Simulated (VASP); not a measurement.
# Be3Rh (I4/mmm) in VASP: a series of runs

The runs below take Be3Rh through single point, with PBEsol.

Program: VASP 6.6.1. These are calculated values, not measurements. Logs are shortened: lines on timing, memory, paths and dates and some standing lists are left out, and cuts for length are marked.

### 1 The cell of the first run

It takes space group I4/mmm (No. 139, tetragonal). Conventional cell: a = 3.233 Å, b = 3.233 Å, c = 7.275 Å, α = 90.00°, β = 90.00°, γ = 90.00°. Be (site symmetry -4m2) has 8 Be at 2.29 to 2.43 Å and 4 Rh at 2.43 Å within 3.0 Å. Be (site symmetry 4/mmm) has 4 Rh at 2.29 Å and 8 Be at 2.43 Å within 3.0 Å. Within 3.0 Å of Rh (site symmetry 4/mmm) lie 12 Be at 2.29 to 2.43 Å.

### 2 Single point, PBEsol

INCAR

```
PREC     = Accurate       # precision mode
ENCUT    = 600            # plane-wave cutoff, eV
EDIFF    = 1E-6           # SCF threshold, eV
ISMEAR   = -1             # smearing method
SIGMA    = 0.1            # smearing width, eV
LREAL    = F              # projectors in reciprocal space
LASPH    = T              # aspherical terms in the spheres
NELM     = 120            # most SCF steps
ALGO     = Normal         # electronic algorithm
ISIF     = 2              # what is computed and relaxed
LWAVE    = F              # write WAVECAR
LCHARG   = T              # write CHGCAR
GGA      = PS             # functional
LELF     = T              # ELF
LVHAR    = T            
NBANDS   = 18             # bands
GGA_COMPAT= F
```

KPOINTS

```
Automatic mesh
0
Gamma
  9 9 9
```

POSCAR

```
Be3Rh
1.0
    4.2959960000      0.0000000000      0.0000000000
    1.8633794096      3.8708395482      0.0000000000
   -3.0796877570     -1.9354198069      2.2858816947
Be Rh
3 1
Direct
    0.7500000000      0.2500000000      0.5000000000
    0.2500000000      0.7500000000      0.5000000000
    0.5000000000      0.5000000000      0.0000000000
    0.0000000000      0.0000000000      0.0000000000
```

Potentials or basis: VASP PAW PBE potentials, release 64 (Be, Rh_pv).

The run is started by

```console
cat potpaw_PBE.64/Be/POTCAR potpaw_PBE.64/Rh_pv/POTCAR > POTCAR
mpirun -np 1 vasp_std > vasp.out
```

OUTCAR:

```text
PREC = Accurate
   ENCUT = 600
   EDIFF = 1E-6
   ISMEAR = -1
   LREAL = F
   LASPH = T
   NELM = 120
   ISIF = 2
   GGA = PS

 ion  position               nearest neighbor table
   1  0.750  0.250  0.500-   2 2.29   2 2.29   2 2.29   2 2.29   4 2.43   4 2.43   4 2.43   4 2.43

   2  0.250  0.750  0.500-   1 2.29   1 2.29   1 2.29   1 2.29   4 2.43   4 2.43   4 2.43   4 2.43

   3  0.500  0.500  0.000-   4 2.29   4 2.29   4 2.29   4 2.29
   4  0.000  0.000  0.000-   3 2.29   3 2.29   3 2.29   3 2.29   2 2.43   1 2.43   1 2.43   2 2.43
                             1 2.43   2 2.43   2 2.43   1 2.43

  LATTYP: Found a body centered tetragonal cell.
 ALAT       =     3.2327249640
 C/A-ratio  =     2.2503315672

  Lattice vectors:

 A1 = (   4.2959960000,   0.0000000000,   0.0000000000)
 A2 = (   1.8633794096,   3.8708395482,   0.0000000000)
 A3 = (  -3.0796877570,  -1.9354198069,   2.2858816947)

Analysis of symmetry for initial positions (statically):
=====================================================================
 Subroutine PRICEL returns:
 Original cell was already a primitive cell.

 Routine SETGRP: Setting up the symmetry group for a
 body centered tetragonal supercell.

 Subroutine GETGRP returns: Found 16 space group operations
 (whereof 16 operations were pure point group operations)
 out of a pool of 16 trial point group operations.

The static configuration has the point symmetry D_4h.

Analysis of symmetry for dynamics (positions and initial velocities):
=====================================================================
 Subroutine PRICEL returns:
 Original cell was already a primitive cell.

 Routine SETGRP: Setting up the symmetry group for a
 body centered tetragonal supercell.

 Subroutine GETGRP returns: Found 16 space group operations
 (whereof 16 operations were pure point group operations)
 out of a pool of 16 trial point group operations.

The dynamic configuration has the point symmetry D_4h.

 Subroutine INISYM returns: Found 16 space group operations
 (whereof 16 operations are pure point group operations),
 and found     1 'primitive' translations

----------------------------------------------------------------------------------------

                                     Primitive cell

  volume of cell :      38.0122

  direct lattice vectors                    reciprocal lattice vectors
     4.295996000  0.000000000  0.000000000     0.232774891 -0.112055262  0.218733983
     1.863379410  3.870839548  0.000000000     0.000000000  0.258341889  0.218733983
    -3.079687757 -1.935419807  2.285881695     0.000000000  0.000000000  0.437467959

  length of vectors
     4.295996000  4.295996000  4.295996000     0.338504190  0.338504190  0.437467959

  position of ions in fractional coordinates (direct lattice)
     0.750000000  0.250000000  0.500000000
     0.250000000  0.750000000  0.500000000
     0.500000000  0.500000000  0.000000000
     0.000000000  0.000000000  0.000000000

  ion indices of the primitive-cell ions
   primitive index   ion index
                 1           1
                 2           2
                 3           3
                 4           4

----------------------------------------------------------------------------------------

 KPOINTS: Automatic mesh

Automatic generation of k-mesh.
 Grid dimensions read from file:
 generate k-points for:    9    9    9

 Generating k-lattice:

  Cartesian coordinates                     Fractional coordinates (reciprocal lattice)
     0.025863877 -0.012450585  0.024303776     0.111111111 -0.000000000 -0.000000000
     0.000000000  0.028704654  0.024303776     0.000000000  0.111111111 -0.000000000
     0.000000000  0.000000000  0.048607551     0.000000000  0.000000000  0.111111111

  Length of vectors
     0.037611577  0.037611577  0.048607551

  Shift w.r.t. Gamma in fractional coordinates (k-lattice)
     0.000000000  0.000000000  0.000000000

 Subroutine IBZKPT returns following result:
 ===========================================

 Found     75 irreducible k-points:

 Following reciprocal coordinates:
            Coordinates               Weight
  0.000000  0.000000  0.000000      1.000000
  0.111111  0.000000  0.000000      8.000000
  0.222222  0.000000 -0.000000      8.000000
  0.333333  0.000000  0.000000      8.000000
  0.444444  0.000000 -0.000000      8.000000
  0.111111  0.111111  0.000000      8.000000
[... 16 lines left out ...]
 -0.333333  0.333333 -0.000000      4.000000
  0.444444  0.444444 -0.000000      8.000000
 [... further k-points ...]
   k-points           NKPTS =     75   k-points in BZ     NKDIM =     75   number of bands    NBANDS=     18
   number of dos      NEDOS =    301   number of ions     NIONS =      4
   total plane-waves  NPLWV =  46656
   dimension x,y,z NGX =    36 NGY =   36 NGZ =   36
   dimension x,y,z NGXF=    72 NGYF=   72 NGZF=   72
   ions per type =               3   1
   NGX,Y,Z   is equivalent  to a cutoff of  13.93, 13.93, 13.93 a.u.
   NGXF,Y,Z  is equivalent  to a cutoff of  27.86, 27.86, 27.86 a.u.
 SYSTEM =  unknown system
   PREC   = accura    normal or accurate (medium, high low for compatibility)
   ISTART =      0    job   : 0-new  1-cont  2-samecut
   ICHARG =      2    charge: 1-file 2-atom 10-const
   ISPIN  =      1    spin polarized calculation?
   LNONCOLLINEAR =      F non collinear calculations
   LSORBIT =      F    spin-orbit coupling
   LASPH  =      T    aspherical Exc in radial PAW
   ENCUT  =  600.0 eV  44.10 Ry    6.64 a.u.   8.58  8.58  8.58*2*pi/ulx,y,z
   NELM   =    120;   NELMIN=  2; NELMDL= -5     # of ELM steps
   EDIFF  = 0.1E-05   stopping-criterion for ELM
   LREAL  =      F    real-space projection
   EDIFFG = 0.1E-04   stopping-criterion for IOM
   NSW    =      0    number of steps for IOM
   IBRION =     -1    ionic relax: 0-MD 1-quasi-New 2-CG
   NFREE  =      0    steps in history (QN), initial steepest desc. (CG)
   ISIF   =      2    stress and relaxation
   ISYM   =      2    0-nonsym 1-usesym 2-fastsym
   POTIM  = 0.5000    time-step for ionic-motion
   TEBEG  =    0.0;   TEEND  =   0.0 temperature during run
   PSTRESS=    0.0 pullay stress
   NELECT =      21.0000    total number of electrons
   NUPDOWN=      -1.0000    fix difference up-down
   EMIN   =  10.00;   EMAX   =-10.00  energy-range for DOS
   EFERMI =   0.00;   METHOD = LEGACY
   ISMEAR =    -1;   SIGMA  =   0.10  broadening in eV -4-tet -1-fermi 0-gaus
   EFERMI_NEDOS =   21; number of points for ismear=-14 and -15
   IALGO  =     38    algorithm
   IMIX   =      4    mixing-type and parameters
     AMIX     =   0.40;   BMIX     =  1.00
     AMIX_MAG =   1.60;   BMIX_MAG =  1.00
  volume/ion in A,a.u.               =       9.50        64.13
  Fermi-wavevector in a.u.,A,eV,Ry     =   1.343302  2.538473 24.551173  1.804460
  Thomas-Fermi vector in A             =   2.471387
   LORBIT       =      0    0 simple, 1 ext, 2 COOP (PROOUT), +10 PAW based schemes
   GGA     = PS    functional components
   LHFCALC =     F    Hartree Fock is set to
   AEXX    =    0.0000 exact exchange contribution
   IVDW    =     0    specifies the selected vdW correction
   LEPSILON=     F    determine dielectric tensor
   LRPA    =     F    only Hartree local field effects (RPA)
 non-spin polarized calculation
  energy-cutoff  :      600.00
  volume of cell :       38.01
 maximum number of plane-waves:      1299
   NGX = 17   NGY = 17   NGZ = 17

 number of electron      21.0000000 magnetization

 Free energy of the ion-electron system (eV)
  ---------------------------------------------------
  ext. energy  EPLUGINS =         0.00000000
  ---------------------------------------------------
  free energy    TOTEN  =       -21.89646391 eV

  energy without entropy =      -21.85406172  energy(sigma->0) =      -21.87526282

 E-fermi :   8.2372     XC(G=0): -11.8318

 val. band max:        8.2235810194   @ k =  -0.4444   0.2222  -0.0000
 cond. band min:       8.2556184869   @ k =  -0.4444   0.1111   0.0000
 fundamental gap:      0.0320374675
 Fermi energy:         8.2372336092

 k-point     1 :       0.0000    0.0000    0.0000
  band No.  band energies     occupation
      1     -38.2280      2.00000
      2     -38.2221      2.00000
      3     -38.2221      2.00000
      4      -1.5226      2.00000
      5       3.8820      2.00000
      6       4.1748      2.00000
[... 10 lines left out ...]
     17      16.8512      0.00000
     18      18.0641      0.00000

 k-point     2 :       0.1111    0.0000    0.0000
  band No.  band energies     occupation
      1     -38.2291      2.00000
      2     -38.2275      2.00000
      3     -38.2214      2.00000
      4      -1.3314      2.00000
      5       3.8957      2.00000
      6       4.1035      2.00000
[... 10 lines left out ...]
     17      17.2817      0.00000
     18      17.9999      0.00000

 k-point     3 :       0.2222    0.0000   -0.0000
  band No.  band energies     occupation
      1     -38.2467      2.00000
      2     -38.2263      2.00000
      3     -38.2198      2.00000
      4      -0.7764      2.00000
      5       3.4565      2.00000
      6       3.8564      2.00000
[... 10 lines left out ...]
     17      17.6471      0.00000
     18      18.4200      0.00000

 k-point     4 :       0.3333    0.0000    0.0000
  band No.  band energies     occupation
      1     -38.2667      2.00000
      2     -38.2250      2.00000
      3     -38.2179      2.00000
      4       0.0757      2.00000
      5       2.8791      2.00000
      6       3.5468      2.00000
[... 10 lines left out ...]
     17      17.7167      0.00000
     18      18.3651      0.00000

 k-point     5 :       0.4444    0.0000   -0.0000
  band No.  band energies     occupation
      1     -38.2798      2.00000
      2     -38.2241      2.00000
      3     -38.2166      2.00000
      4       1.0133      2.00000
      5       2.4893      2.00000
      6       3.0187      2.00000
[... 10 lines left out ...]
     17      18.7348      0.00000
     18      19.3570      0.00000

 k-point     6 :       0.1111    0.1111    0.0000
  band No.  band energies     occupation
      1     -38.2286      2.00000
      2     -38.2284      2.00000
      3     -38.2271      2.00000
      4      -1.0799      2.00000
      5       3.7847      2.00000
      6       3.9734      2.00000
[... 307 lines left out ...]
 k-point    21 :       0.4444    0.3333   -0.0000
  band No.  band energies     occupation
      1     -38.2766      2.00000
      2     -38.2623      2.00000
      3     -38.2203      2.00000
      4       2.2001      2.00000
      5       2.6536      2.00000
      6       4.2006      2.00000
[... 10 lines left out ...]
     17      17.4983      0.00000
     18      20.4674      0.00000

 k-point    22 :      -0.4444    0.3333   -0.0000
  band No.  band energies     occupation
      1     -38.2765      2.00000
      2     -38.2623      2.00000
      3     -38.2200      2.00000
      4       1.6310      2.00000
      5       3.2879      2.00000
      6       3.9966      2.00000
[... 10 lines left out ...]
     17      18.1490      0.00000
     18      20.5512      0.00000

 k-point    23 :      -0.3333    0.3333   -0.0000
  band No.  band energies     occupation
      1     -38.2634      2.00000
      2     -38.2631      2.00000
      3     -38.2210      2.00000
      4       0.9855      2.00000
      5       3.8063      2.00000
      6       3.9504      2.00000
[... 10 lines left out ...]
     17      19.4623      0.00000
     18      20.1747      0.00000

 k-point    24 :       0.4444    0.4444   -0.0000
  band No.  band energies     occupation
      1     -38.2758      2.00000
      2     -38.2754      2.00000
      3     -38.2190      2.00000
      4       2.0124      2.00000
      5       3.3487      2.00000
      6       4.5289      2.00000
[... 10 lines left out ...]
     17      16.9845      0.00000
     18      20.0102      0.00000

 [... further k-points ...]

------------------------ aborting loop because EDIFF is reached ----------------------------------------

  FORCE on cell =-STRESS in cart. coord.  units (eV):
  Direction    XX          YY          ZZ          XY          YZ          ZX
  --------------------------------------------------------------------------------------
  -------------------------------------------------------------------------------------
  Total       -0.5892124     -0.4874446     -0.4210163     -0.1057022      0.0000000      0.0000000
  in kB      -24.8347411    -20.5453257    -17.7454372     -4.4552491      0.0000003      0.0000004
  external PRESSURE =     -21.0418347 kB  Pullay stress =       0.0000000 kB

 VOLUME and BASIS-vectors are now :
 -----------------------------------------------------------------------------
  energy-cutoff  :      600.00
  volume of cell :       38.01
      direct lattice vectors                 reciprocal lattice vectors
     4.295996000  0.000000000  0.000000000     0.232774891 -0.112055262  0.218733983
     1.863379410  3.870839548  0.000000000     0.000000000  0.258341889  0.218733983
    -3.079687757 -1.935419807  2.285881695     0.000000000  0.000000000  0.437467959

 POSITION                                       TOTAL-FORCE (eV/Angst)
 -----------------------------------------------------------------------------------
      2.14800     -0.00000      1.14294        -0.000000      0.000000      0.000000
      0.93169      1.93542      1.14294         0.000000     -0.000000     -0.000000
      3.07969      1.93542      0.00000        -0.000000      0.000000      0.000000
      0.00000      0.00000      0.00000        -0.000000      0.000000      0.000000
 -----------------------------------------------------------------------------------
    total drift:                                0.000000      0.000000      0.000000

  FREE ENERGIE OF THE ION-ELECTRON SYSTEM (eV)
  ---------------------------------------------------
  free  energy   TOTEN  =       -21.8964639136 eV

  energy  without entropy=      -21.8540617192  energy(sigma->0) =      -21.87526282
```

Run time: 2.2 min. Hardware: 1 thread of Intel Xeon 8259CL, shared host; peak memory 0.24 GiB.

What came out:

| Property | Result |
| --- | --- |
| Free energy | -21.8965 eV |
| Pressure | -2.1 GPa |
| Band gap on the k mesh | zero (an odd number of electrons rules out a gap without spin polarisation) |

Caveat: the PAW data sets were made with another functional, which shifts forces and pressure a little.

[end of part 1 of 2]

The gap in the log of VASP goes by the Fermi energy; the results here count the filled bands.